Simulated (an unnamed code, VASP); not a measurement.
# ZrO2 (Cubic zirconia): VASP beside the unnamed code, part 3 of 3

Wanted: the spread between two codes on one cell, functional and k mesh. The cell is taken from a series of runs on this material, whose earlier steps may have relaxed, scaled, displaced or heated it; both programs get it as it stands.

VASP 6.6.1 and the unnamed code.

So far: Set-up; VASP: zone-centre phonons, LDA, pair 1; the unnamed code: zone-centre phonons, LDA, pair 1; Comparison.

### Step 5. VASP: zone-centre phonons, LDA, pair 2

Level of this step: LDA; plane waves and PAW (O, Zr_sv) (VASP).

Second derivatives magnify differences that forces hide, and they need a tight electronic threshold. The cell compared in this pair holds 31.50 Å³, against 31.25 Å³ for the pair before.

INCAR reads:

```
SYSTEM = ZrO2
PREC = Accurate
ENCUT = 600
EDIFF = 1E-08
NELM = 120
ISMEAR = 0
SIGMA = 0.01
LREAL = .FALSE.
ALGO = Normal
GGA = CA
NBANDS = 18
LASPH = .TRUE.
LORBIT = 11
LWAVE = .FALSE.
LCHARG = .FALSE.
ISIF = 2
IBRION = 8
LEPSILON = .TRUE.
GGA_COMPAT = .FALSE.
EFERMI = MIDGAP
KPAR = 2
```

POSCAR reads:

```
ZrO2
1.0
    0.0373062241      2.5254107287      2.5254107287
    2.5254107287      0.0373062241      2.5254107287
    2.5254107287      2.5254107287      0.0373062241
O Zr
2 1
Direct
    0.2488688286      0.2488688286      0.2488688286
    0.7511311714      0.7511311714      0.7511311714
    0.0000000000      0.0000000000      0.0000000000
```

KPOINTS reads:

```
Automatic mesh
0
Gamma
8 8 8
0 0 0
```

The projector-augmented-wave data sets are O and Zr_sv (LDA family, release 64).

On the command line:

```console
mpirun -np 2 vasp_std
```

Numbers of over 12 decimals in the logs are rounded to 6 here.

Output:

```text
[... set-up lines as in an earlier step ...]
 entering main loop
       N       E                     dE             d eps       ncg     rms          rms(c)
DAV:   1     0.201108804549E+03    0.20111E+03   -0.15930E+04  2340   0.155E+03
DAV:   2    -0.274037305675E+02   -0.22851E+03   -0.22254E+03  2856   0.381E+02
DAV:   3    -0.371832785445E+02   -0.97795E+01   -0.97361E+01  3180   0.762E+01
DAV:   4    -0.374649424419E+02   -0.28166E+00   -0.28149E+00  3216   0.101E+01
[...]
DAV:  14    -0.313639897527E+02    0.69060E-07   -0.27313E-07  3052   0.401E-03    0.438E-03
DAV:  15    -0.313639897325E+02    0.20174E-07   -0.54154E-08  2476   0.240E-03    0.439E-04
DAV:  16    -0.313639897322E+02    0.34379E-09   -0.46625E-09  1194   0.571E-04
   1 F= -.31363990E+02 E0= -.31363990E+02  d E =0.000000E+00
 Linear response reoptimize wavefunctions to high precision
DAV:   1    -0.313639897322E+02    0.17735E-10   -0.32110E-09  2432   0.367E-04
DAV:   2    -0.313639897322E+02   -0.43201E-10   -0.91466E-11  1176   0.558E-05
 Linear response G [H, r] |phi>, progress :
  Direction:   1
[...]
RMM:  17    -0.361649414607E+00    0.72655E-08   -0.48088E-08 13501   0.175E-05    0.120E-06
 first order change of Fermi-energy  -0.27369E-01
 force on displaced ion       1 direction 1 : -11.942   0.136   0.136
 Born effective charge ion    1 direction 1 :  -2.872   0.021   0.021
 Linear response progress:
  Degree of freedom:   2/  2
       N       E                     dE             d eps       ncg     rms          rms(c)
RMM:   1    -0.709876436665E+00   -0.70988E+00    0.18471E+00  6645   0.122E+01
RMM:   2    -0.664892166974E+00    0.44984E-01   -0.99276E-02  8368   0.223E+00    0.207E-01
RMM:   3    -0.666792417268E+00   -0.19003E-02   -0.30658E-02 10118   0.655E-01    0.778E-02
RMM:   4    -0.668462625728E+00   -0.16702E-02   -0.89631E-03 12988   0.279E-01    0.439E-02
[...]
RMM:  25    -0.668762225752E+00   -0.12628E-07   -0.17606E-07 13412   0.328E-05    0.134E-06
RMM:  26    -0.668762217846E+00    0.79054E-08   -0.14340E-07 10736   0.256E-05    0.253E-06
RMM:  27    -0.668762216669E+00    0.11772E-08   -0.97841E-08  9640   0.206E-05    0.333E-06
 first order change of Fermi-energy  -0.13792E-03
 force on displaced ion       3 direction 1 :  -6.744   0.340   0.340
 Born effective charge ion    3 direction 1 :   5.743  -0.041  -0.041
 Born effective charges drift removed
 Linear response finished
```

Parts of OUTCAR (step 5):

```text
  Total        0.5511891      0.5511891      0.5511891     -0.2232309     -0.2232309     -0.2232309
  in kB       28.0359922     28.0359922     28.0359922    -11.3545420    -11.3545420    -11.3545420
  external PRESSURE =      28.0359922 kB  Pullay stress =       0.0000000 kB

 POSITION                                       TOTAL-FORCE (eV/Angst)
 -----------------------------------------------------------------------------------
      1.26628      1.26628      1.26628        -0.002907     -0.002907     -0.002907
      3.82185      3.82185      3.82185         0.002907      0.002907      0.002907
      0.00000      0.00000      0.00000         0.000000      0.000000     -0.000000
 -----------------------------------------------------------------------------------
    total drift:                               -0.000000     -0.000000      0.000000

 MACROSCOPIC STATIC DIELECTRIC TENSOR (including local field effects in DFT)
 ------------------------------------------------------
           5.808840    -0.025449    -0.025449
          -0.025449     5.808840    -0.025449
          -0.025449    -0.025449     5.808840
 ------------------------------------------------------

 MACROSCOPIC STATIC DIELECTRIC TENSOR IONIC CONTRIBUTION
 ------------------------------------------------------
          28.218137     1.064895     1.064895
           1.064895    28.218137     1.064895
           1.064895     1.064895    28.218137
 ------------------------------------------------------

[... 1 part as in an earlier step ...]

[... 1 further part left out ...]
```

### Step 6. The unnamed code: zone-centre phonons, LDA, pair 2

The same cell, functional (in two slightly different forms) and mesh now go to the unnamed code, which takes its cutoff from its data sets.

The cell is taken from a series of runs on this material, whose earlier steps may have relaxed, scaled, displaced or heated it; both programs get it as it stands.

input.yaml reads:

```yaml
crystal:
  lattice:
    - [0.0373062241, 2.5254107287, 2.5254107287]
    - [2.5254107287, 0.0373062241, 2.5254107287]
    - [2.5254107287, 2.5254107287, 0.0373062241]
  atoms:
    - { symbol: O, position: [0.2488688286, 0.2488688286, 0.2488688286] }
    - { symbol: O, position: [0.7511311714, 0.7511311714, 0.7511311714] }
    - { symbol: Zr, position: [0.0, 0.0, 0.0] }
kpoints:
  mp_grid: { grid: [8, 8, 8] }
hamiltonian:
  xc: lda
  pseudopotentials: { kind: paw, paw: { folder: soft_1 }, xc_functional: pbe }
scf:
  occupations: { method: fixed }
output:
  eigenvalues: true
phonons:
  method: dfpt
  dielectric: true
  rigid_motions: translations
```

On the command line:

```console
dft run input.yaml --threads 4 --pin off --max-ram 10240MiB --backend cpu --events-out ev --progress --plain --runs-dir out
```

Output:

```text
[...]
Crystal: 3 atoms, lattice volume = 31.499 Å³
Basis set: ecut = 420 eV, 609 PW (Γ), exchange–correlation on 48×48×48 points (8 copies of the dense FFT grid, shifted against one another)
Bands: 16, of which v1, the nominal top of the filled ones, is band 12 counted from 1 (11 counted from 0)
Symmetry: 12 space group operations
k-points: 150 of 512 (irreducible under 2 space group operations, time reversal used)
[...]
optical modes at Γ + LO–TO along q̂ = [1.0000, 0.0000, 0.0000]:
      ω (cm⁻¹)  modes    IR ((D/Å)²/amu)
[...]
optical modes at Γ + LO–TO along q̂ = [0.0000, 1.0000, 0.0000]:
      ω (cm⁻¹)  modes    IR ((D/Å)²/amu)
[...]
optical modes at Γ + LO–TO along q̂ = [0.0000, 0.0000, 1.0000]:
      ω (cm⁻¹)  modes    IR ((D/Å)²/amu)
[...]
278.17      1            32.5977
        584.43      1             0.0000
        588.75      2             0.0000
        670.36      1            32.1750
[key lines of the parts left out:]
SCF converged after 9 iterations
Free energy (F): -5193.572713 eV
Fermi energy:    12.490848 eV
```

The job ended after 34 s (4 threads of Intel Xeon at 2.50GHz (Skylake/Cascade Lake), shared host; peak memory 0.58 GiB).

### Step 7. Comparison

Both answers:

```
                                     quantity  unnamed  VASP  difference
                                        ε∞ xx    5.80   5.81     -0.23 %
                                        ε∞ yy    5.80   5.81     -0.23 %
                                        ε∞ zz    5.80   5.81     -0.23 %
 Born charge of O1 (mean of the diagonal) (e)   -2.87  -2.87        0.00
Born charge of Zr3 (mean of the diagonal) (e)    5.74   5.74        0.00
                        optical mode 1 (cm⁻¹)   257.3  264.1     -2.57 %
                   optical mode 2 to 3 (cm⁻¹)   278.2  285.0     -2.38 %
                        optical mode 4 (cm⁻¹)   584.4  587.4     -0.50 %
                   optical mode 5 to 6 (cm⁻¹)   588.8  592.0     -0.55 %
```

Modes are paired by rising frequency, not by their patterns, so a pair may set unlike modes beside each other; they are those without the splitting of longitudinal modes.

### Step 8. VASP: zone-centre phonons, LDA, pair 3

Second derivatives magnify differences that forces hide, and they need a tight electronic threshold. The cell compared in this pair holds 32.00 Å³, against 31.50 Å³ for the pair before.

INCAR is that of step 5.

POSCAR reads:

```
ZrO2
1.0
   -0.0366771380      2.5016921040      2.5016921040
    2.5016921040     -0.0366771380      2.5016921040
    2.5016921040      2.5016921040     -0.0366771380
O Zr
2 1
Direct
    0.2512041425      0.2512041425      0.2512041425
    0.7487958575      0.7487958575      0.7487958575
    0.0000000000      0.0000000000      0.0000000000
```

KPOINTS is that of step 5.

On the command line:

```console
mpirun -np 2 vasp_std
```

Output:

```text
[... set-up lines as in an earlier step ...]
 entering main loop
       N       E                     dE             d eps       ncg     rms          rms(c)
DAV:   1     0.196370110108E+03    0.19637E+03   -0.15695E+04  2348   0.154E+03
DAV:   2    -0.277079503165E+02   -0.22408E+03   -0.21860E+03  2814   0.378E+02
DAV:   3    -0.372002550332E+02   -0.94923E+01   -0.94488E+01  3214   0.756E+01
DAV:   4    -0.374971001029E+02   -0.29685E+00   -0.29665E+00  3178   0.101E+01
[...]
DAV:  14    -0.313677165734E+02    0.75985E-07   -0.32741E-07  3052   0.435E-03    0.448E-03
DAV:  15    -0.313677165508E+02    0.22520E-07   -0.61520E-08  2524   0.252E-03    0.513E-04
DAV:  16    -0.313677165504E+02    0.48067E-09   -0.52425E-09  1196   0.600E-04
   1 F= -.31367717E+02 E0= -.31367717E+02  d E =0.000000E+00
 Linear response reoptimize wavefunctions to high precision
DAV:   1    -0.313677165503E+02    0.38654E-10   -0.37507E-09  2530   0.394E-04
DAV:   2    -0.313677165504E+02   -0.36380E-10   -0.91333E-11  1176   0.574E-05
 Linear response G [H, r] |phi>, progress :
  Direction:   1
[...]
RMM:  16    -0.361485159442E+00   -0.44638E-08   -0.71138E-08 14085   0.283E-05    0.563E-07
 first order change of Fermi-energy   0.32330E-01
 force on displaced ion       1 direction 1 : -11.244  -0.147  -0.147
 Born effective charge ion    1 direction 1 :  -2.870  -0.020  -0.020
 Linear response progress:
  Degree of freedom:   2/  2
       N       E                     dE             d eps       ncg     rms          rms(c)
RMM:   1    -0.709719843862E+00   -0.70972E+00    0.18410E+00  6609   0.122E+01
RMM:   2    -0.666117693014E+00    0.43602E-01   -0.98774E-02  8383   0.222E+00    0.204E-01
RMM:   3    -0.667923910597E+00   -0.18062E-02   -0.30416E-02 10094   0.653E-01    0.767E-02
RMM:   4    -0.669567799012E+00   -0.16439E-02   -0.89092E-03 13015   0.279E-01    0.442E-02
[...]
RMM:  26    -0.669873297905E+00   -0.14485E-07   -0.86317E-08 12401   0.282E-05    0.105E-06
RMM:  27    -0.669873312960E+00   -0.15055E-07   -0.78427E-08 11155   0.225E-05    0.129E-06
RMM:  28    -0.669873319949E+00   -0.69887E-08   -0.50576E-08  9433   0.179E-05    0.156E-06
 first order change of Fermi-energy  -0.21336E-03
 force on displaced ion       3 direction 1 :  -5.911  -0.348  -0.348
 Born effective charge ion    3 direction 1 :   5.739   0.041   0.041
 Born effective charges drift removed
 Linear response finished
```

Hardware: 2 MPI ranks of Intel Xeon Platinum 8375C at 2.90GHz (Ice Lake), shared host.

Parts of OUTCAR (step 8):

```text
  Total       -0.3063289     -0.3063289     -0.3063289      0.2126085      0.2126085      0.2126085
  in kB      -15.3362921    -15.3362921    -15.3362921     10.6442025     10.6442025     10.6442025
  external PRESSURE =     -15.3362921 kB  Pullay stress =       0.0000000 kB

 POSITION                                       TOTAL-FORCE (eV/Angst)
 -----------------------------------------------------------------------------------
      1.24766      1.24766      1.24766         0.002825      0.002825      0.002825
      3.71905      3.71905      3.71905        -0.002825     -0.002825     -0.002825
      0.00000      0.00000      0.00000        -0.000000      0.000000     -0.000000
 -----------------------------------------------------------------------------------
    total drift:                                0.000000      0.000000      0.000000

 MACROSCOPIC STATIC DIELECTRIC TENSOR (including local field effects in DFT)
 ------------------------------------------------------
           5.823848     0.025101     0.025101
           0.025101     5.823848     0.025101
           0.025101     0.025101     5.823848
 ------------------------------------------------------

 MACROSCOPIC STATIC DIELECTRIC TENSOR IONIC CONTRIBUTION
 ------------------------------------------------------
          31.683633    -1.354649    -1.354649
          -1.354649    31.683633    -1.354649
          -1.354649    -1.354649    31.683633
 ------------------------------------------------------

[... 1 part as in an earlier step ...]

[... 1 further part left out ...]
```

### Step 9. The unnamed code: zone-centre phonons, LDA, pair 3

The same cell, functional (in two slightly different forms) and mesh now go to the unnamed code, which takes its cutoff from its data sets.

The cell is taken from a series of runs on this material, whose earlier steps may have relaxed, scaled, displaced or heated it; both programs get it as it stands.

input.yaml, the sections that differ from step 6:

```yaml
crystal:
  lattice:
    - [-0.036677138, 2.501692104, 2.501692104]
    - [2.501692104, -0.036677138, 2.501692104]
    - [2.501692104, 2.501692104, -0.036677138]
  atoms:
    - { symbol: O, position: [0.2512041425, 0.2512041425, 0.2512041425] }
    - { symbol: O, position: [0.7487958575, 0.7487958575, 0.7487958575] }
    - { symbol: Zr, position: [0.0, 0.0, 0.0] }
# kpoints, hamiltonian, scf, output, phonons: as in step 6
```

On the command line:

```console
dft run input.yaml --threads 4 --pin off --max-ram 10240MiB --backend cpu --events-out ev --progress --plain --runs-dir out
```

Output:

```text
[...]
Crystal: 3 atoms, lattice volume = 32.002 Å³
Basis set: ecut = 420 eV, 609 PW (Γ), exchange–correlation on 48×48×48 points (8 copies of the dense FFT grid, shifted against one another)
Bands: 16, of which v1, the nominal top of the filled ones, is band 12 counted from 1 (11 counted from 0)
Symmetry: 12 space group operations
k-points: 150 of 512 (irreducible under 2 space group operations, time reversal used)
[...]
optical modes at Γ + LO–TO along q̂ = [1.0000, 0.0000, 0.0000]:
      ω (cm⁻¹)  modes    IR ((D/Å)²/amu)
[...]
optical modes at Γ + LO–TO along q̂ = [0.0000, 1.0000, 0.0000]:
      ω (cm⁻¹)  modes    IR ((D/Å)²/amu)
[...]
optical modes at Γ + LO–TO along q̂ = [0.0000, 0.0000, 1.0000]:
      ω (cm⁻¹)  modes    IR ((D/Å)²/amu)
[...]
260.75      1            32.5157
        571.88      2             0.0000
        576.28      1             0.0000
        657.74      1            32.1249
[key lines of the parts left out:]
SCF converged after 9 iterations
Free energy (F): -5193.572932 eV
Fermi energy:    12.224338 eV
```

The job ended after 32 s (4 threads of Intel Xeon at 2.50GHz (Skylake/Cascade Lake), shared host; peak memory 0.59 GiB).

### Step 10. Comparison

Compared:

```csv
quantity,unnamed code,VASP,difference
ε∞ xx,5.81,5.82,-0.23 %
ε∞ yy,5.81,5.82,-0.23 %
ε∞ zz,5.81,5.82,-0.23 %
Born charge of O1 (mean of the diagonal) (e),-2.87,-2.87,0.00
Born charge of Zr3 (mean of the diagonal) (e),5.74,5.74,0.00
optical mode 1 to 2 (cm⁻¹),246.0,252.4,-2.52 %
optical mode 3 (cm⁻¹),268.4,275.6,-2.64 %
optical mode 4 to 5 (cm⁻¹),571.9,574.6,-0.47 %
optical mode 6 (cm⁻¹),576.3,579.6,-0.56 %
```

Modes are paired by rising frequency, not by their patterns, so a pair may set unlike modes beside each other; they are those without the splitting of longitudinal modes.

### Step 11. What came out

```yaml
r_m_s_difference_of_the_optical_zone_centre_modes_each_program_s_sorted_by_frequency_zone_centre_phonons_lda_pair_1: 5.4 cm⁻¹
difference_in_optical_mode_1_zone_centre_phonons_lda_pair_1: -2.6 %
r_m_s_difference_of_the_optical_zone_centre_modes_each_program_s_sorted_by_frequency_zone_centre_phonons_lda_pair_2: 5.3 cm⁻¹
difference_in_optical_mode_1_zone_centre_phonons_lda_pair_2: -2.6 %
r_m_s_difference_of_the_optical_zone_centre_modes_each_program_s_sorted_by_frequency_zone_centre_phonons_lda_pair_3: 5.2 cm⁻¹
difference_in_optical_mode_3_zone_centre_phonons_lda_pair_3: -2.6 %
```

What this shows: The r.m.s. difference of the optical zone-centre modes, each program's sorted by frequency is 5.4 cm⁻¹ (zone-centre phonons, LDA, pair 1). Among the rows given in per cent, the largest difference of the zone-centre phonons, LDA, pair 1 pair is in optical mode 1, -2.6 %. Among the rows given in per cent, the largest difference of the zone-centre phonons, LDA, pair 2 pair is in optical mode 1, -2.6 %. Among the rows given in per cent, the largest difference of the zone-centre phonons, LDA, pair 3 pair is in optical mode 3, -2.6 %. Such differences can come from data sets, numerical settings and the points named under the comparisons, not from the functional's error against experiment.

[Lines on the potential files, build, host, timing and source positions are cut from VASP's logs without a mark.]

[Logs are printed without paths, hosts, clocks, repeated set-up lines and the standing remarks that a program may print on its own settings, such as how far it seeks lower states.]

[Hosts, paths, dates, database ids (printed as entryN), source tags and the programs' standing remarks are cut or masked in the printed files.]

[VASP runs that did not converge can be left out without a line of their own.]
